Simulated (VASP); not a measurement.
# HfOs (P4mm) in VASP: further runs, part 2 of 2

VASP 6.6.1. The steps go on from the part before.

## (3) Single point, PBEsol

The input, INCAR:

```
SYSTEM = HfOs
PREC = Accurate
ENCUT = 520
EDIFF = 1E-6
ISMEAR = 1
SIGMA = 0.1
LREAL = .False.
LASPH = .True.
NELM = 80
ALGO = Normal
ISIF = 2
LWAVE = .False.
LCHARG = .False.
GGA = PS
NBANDS = 16
```

The input, KPOINTS:

```
regular mesh
0
Gamma
  10 10 10
  0 0 0
```

The input, POSCAR:

```
HfOs
1.0
    3.2390000000      0.0000000000      0.0000000000
    0.0000000000      3.2390000000      0.0000000000
    0.0000000000      0.0000000000      3.2390000000
Hf Os
1 1
Direct
    0.0000000000      0.0000000000      0.0077184316
    0.5000000000      0.5000000000      0.5000000000
```

Potentials or basis: VASP PAW PBE potentials, release 64 (Hf_pv, Os).

Launch:

```console
$ cat potpaw_PBE.64/Hf_pv/POTCAR potpaw_PBE.64/Os/POTCAR > POTCAR
$ mpirun -np 1 vasp_std > vasp.out
```

OUTCAR:

```text
SYSTEM = HfOs
   PREC = Accurate
   ENCUT = 520
   EDIFF = 1E-6
   ISMEAR = 1
   LREAL = .False.
   LASPH = .True.
   NELM = 80
   ISIF = 2
   GGA = PS

 ion  position               nearest neighbor table
   1  0.000  0.000  0.008-   2 2.79   2 2.79   2 2.79   2 2.79   2 2.82   2 2.82   2 2.82   2 2.82

   2  0.500  0.500  0.500-   1 2.79   1 2.79   1 2.79   1 2.79   1 2.82   1 2.82   1 2.82   1 2.82

  LATTYP: Found a simple cubic cell.
 ALAT       =     3.2390000000

  Lattice vectors:

 A1 = (   3.2390000000,   0.0000000000,   0.0000000000)
 A2 = (   0.0000000000,   3.2390000000,   0.0000000000)
 A3 = (   0.0000000000,   0.0000000000,   3.2390000000)

Analysis of symmetry for initial positions (statically):
=====================================================================
 Subroutine PRICEL returns:
 Original cell was already a primitive cell.

 Routine SETGRP: Setting up the symmetry group for a
 simple cubic supercell.

 Subroutine GETGRP returns: Found  8 space group operations
 (whereof  8 operations were pure point group operations)
 out of a pool of 48 trial point group operations.

The static configuration has the point symmetry C_4v.

Analysis of symmetry for dynamics (positions and initial velocities):
=====================================================================
 Subroutine PRICEL returns:
 Original cell was already a primitive cell.

 Routine SETGRP: Setting up the symmetry group for a
 simple cubic supercell.

 Subroutine GETGRP returns: Found  8 space group operations
 (whereof  8 operations were pure point group operations)
 out of a pool of 48 trial point group operations.

The dynamic configuration has the point symmetry C_4v.

 Subroutine INISYM returns: Found  8 space group operations
 (whereof  8 operations are pure point group operations),
 and found     1 'primitive' translations

----------------------------------------------------------------------------------------

[... 106 lines left out ...]
   EFERMI =   0.00;   METHOD = LEGACY
   ISMEAR =     1;   SIGMA  =   0.10  broadening in eV -4-tet -1-fermi 0-gaus
   EFERMI_NEDOS =   21; number of points for ismear=-14 and -15
   IALGO  =     38    algorithm
   IMIX   =      4    mixing-type and parameters
     AMIX     =   0.40;   BMIX     =  1.00
     AMIX_MAG =   1.60;   BMIX_MAG =  1.00
  volume/ion in A,a.u.               =      16.99       114.66
  Fermi-wavevector in a.u.,A,eV,Ry     =   1.324610  2.503150 23.872671  1.754592
  Thomas-Fermi vector in A             =   2.454132
   LORBIT       =      0    0 simple, 1 ext, 2 COOP (PROOUT), +10 PAW based schemes
   GGA     = PS    functional components
   LHFCALC =     F    Hartree Fock is set to
   AEXX    =    0.0000 exact exchange contribution
   IVDW    =     0    specifies the selected vdW correction
   LEPSILON=     F    determine dielectric tensor
   LRPA    =     F    only Hartree local field effects (RPA)
 non-spin polarized calculation
 Methfessel and Paxton  Order N= 1 SIGMA  =   0.10
  energy-cutoff  :      520.00
  volume of cell :       33.98
 maximum number of plane-waves:       934
   NGX = 13   NGY = 13   NGZ = 13

 number of electron      18.0000001 magnetization

 Free energy of the ion-electron system (eV)
  ---------------------------------------------------
  ext. energy  EPLUGINS =         0.00000000
  ---------------------------------------------------
  free energy    TOTEN  =       -24.13158724 eV

  energy without entropy =      -24.13072005  energy(sigma->0) =      -24.13129818

 E-fermi :   6.9915     XC(G=0): -12.8719

 val. band max:        6.9328579681   @ k =   0.4000   0.1000   0.0000
 cond. band min:       7.0012525287   @ k =   0.1000   0.5000   0.4000
 fundamental gap:      0.0683945606
 Fermi energy:         6.9915394848

 k-point     1 :       0.0000    0.0000    0.0000
  band No.  band energies     occupation
      1     -23.3370      2.00000
      2     -23.3366      2.00000
      3     -23.3366      2.00000
      4      -2.0961      2.00000
      5       1.6096      2.00000
      6       1.6127      2.00000
[... 433 lines left out ...]
      3     -23.3168      2.00000
      4       1.8919      2.00000
      5       2.3833      2.00000
      6       3.3959      2.00000
[... 8 lines left out ...]
     15      13.1342      0.00000
     16      19.9566      0.00000

 [... further k-points ...]
[... 5 lines left out ...]
  --------------------------------------------------------------------------------------
  -------------------------------------------------------------------------------------
  Total       -0.9553242     -0.9553242     -0.9581195      0.0000000     -0.0000000     -0.0000000
  in kB      -45.0431256    -45.0431256    -45.1749238      0.0000000     -0.0000000     -0.0000000
  external PRESSURE =     -45.0870584 kB  Pullay stress =       0.0000000 kB

 VOLUME and BASIS-vectors are now :
 -----------------------------------------------------------------------------
  energy-cutoff  :      520.00
  volume of cell :       33.98
      direct lattice vectors                 reciprocal lattice vectors
     3.239000000  0.000000000  0.000000000     0.308737265  0.000000000  0.000000000
     0.000000000  3.239000000  0.000000000     0.000000000  0.308737265  0.000000000
     0.000000000  0.000000000  3.239000000     0.000000000  0.000000000  0.308737265

 POSITION                                       TOTAL-FORCE (eV/Angst)
 -----------------------------------------------------------------------------------
      0.00000      0.00000      0.02500        -0.000000      0.000000     -0.201209
      1.61950      1.61950      1.61950         0.000000     -0.000000      0.201209
 -----------------------------------------------------------------------------------
    total drift:                                0.000000      0.000000     -0.000132

  FREE ENERGIE OF THE ION-ELECTRON SYSTEM (eV)
  ---------------------------------------------------
  free  energy   TOTEN  =       -24.1315872396 eV

  energy  without entropy=      -24.1307200538  energy(sigma->0) =      -24.13129818
```

stdout:

```text
POSCAR found type information on POSCAR HfOs
 POSCAR found :  2 types and       2 ions
 scaLAPACK will be used
 -----------------------------------------------------------------------------
|                                                                             |
|                                                                             |
|     You enforced a specific xc type in the INCAR file but a different       |
|     I HOPE YOU KNOW WHAT YOU ARE DOING!                                     |
|                                                                             |
 -----------------------------------------------------------------------------

 LDA part: xc-table for (Slater+PW92), standard interpolation
 POSCAR, INCAR and KPOINTS ok, starting setup
 FFT: planning ... GRIDC
 FFT: planning ... GRID_SOFT
 FFT: planning ... GRID
 WAVECAR not read
 entering main loop
```

It used 64 s of CPU time on 1 thread of AMD EPYC 7R13 Processor (Zen 3) (shared host).

Results:

* Free energy: -24.1316 eV
* Pressure: -4.5 GPa
* Largest force: 0.201 eV/Å
* Band gap on the k mesh: zero (band 9 reaches 7.61 eV, above the bottom of band 10 at 6.27 eV)

Forces in eV/Å, atoms in the order of the input:
```
Hf   0.000  0.000 -0.201
Os   0.000  0.000  0.201
```

Levels at points of the mesh, in eV from the Fermi level:
```csv
k point,band 5,band 6,band 7,band 8,band 9,band 10,band 11,band 12,band 13,band 14
"(0.00, 0.00, 0.00)",-5.38,-5.38,-1.63,-1.63,-1.63,2.44,2.46,6.03,6.03,6.03
"(0.50, 0.00, 0.00)",-4.56,-3.65,-1.84,-1.82,-0.97,-0.73,0.99,1.33,1.33,4.11
"(0.00, 0.00, 0.50)",-4.56,-3.65,-1.82,-1.82,-0.98,-0.72,0.99,1.32,1.32,4.11
"(0.50, 0.50, 0.00)",-5.65,-3.40,-3.40,0.46,0.62,0.80,0.80,3.24,6.07,6.34
"(0.00, 0.50, 0.50)",-5.65,-3.41,-3.41,0.46,0.61,0.80,0.82,3.25,6.07,6.35
"(0.50, 0.50, 0.50)",-3.24,-3.24,-2.10,-2.10,-2.10,0.56,0.56,4.13,6.29,6.29
```

Caveat: the PAW data sets were made with another functional, which shifts forces and pressure a little; spin-orbit coupling is left out, which moves the levels of the heavy elements.

## (4) Single point, PBEsol

Changes to INCAR since step 3:

```diff
@@ -3,3 +3,3 @@
 ENCUT = 520
-EDIFF = 1E-6
+EDIFF = 1E-7
 ISMEAR = 1
@@ -8,3 +8,3 @@
 LASPH = .True.
-NELM = 80
+NELM = 60
 ALGO = Normal
```

KPOINTS is that of step 3.

Changes to POSCAR since step 3:

```diff
@@ -8,3 +8,3 @@
 Direct
-    0.0000000000      0.0000000000      0.0077184316
+    0.0000000000      0.0000000000      0.0154368632
     0.5000000000      0.5000000000      0.5000000000
```

Launch:

```console
$ cat potpaw_PBE.64/Hf_pv/POTCAR potpaw_PBE.64/Os/POTCAR > POTCAR
$ mpirun -np 1 vasp_std > vasp.out
```

It used 74 s of CPU time on 1 thread of AMD EPYC 7R13 Processor (Zen 3) (shared host).

Results (log left out):

```yaml
Free_energy: -24.1241 eV
Pressure: -4.3 GPa
Largest_force: 0.401 eV/Å
Band_gap_on_the_k_mesh: zero (band 9 reaches 7.61 eV, above the bottom of band 10 at 6.25 eV)
```

Forces on the atoms (eV/Å):
```
Hf   0.000  0.000 -0.401
Os   0.000  0.000  0.401
```

Levels at points of the mesh, in eV from the Fermi level:
```
           k point  band 7  band 8  band 9  band 10  band 11  band 12
(0.00, 0.00, 0.00)   -1.64   -1.63   -1.63     2.41     2.46     6.01
(0.50, 0.00, 0.00)   -1.90   -1.83   -0.91    -0.75     0.98     1.34
(0.00, 0.00, 0.50)   -1.82   -1.82   -0.97    -0.74     0.98     1.32
(0.50, 0.50, 0.00)   -3.40    0.45    0.61     0.80     0.80     3.22
(0.00, 0.50, 0.50)   -3.41    0.45    0.58     0.79     0.85     3.25
(0.50, 0.50, 0.50)   -2.10   -2.10   -2.10     0.55     0.55     4.13
```

Caveat: the PAW data sets were made with another functional, which shifts forces and pressure a little; spin-orbit coupling is left out, which moves the levels of the heavy elements.
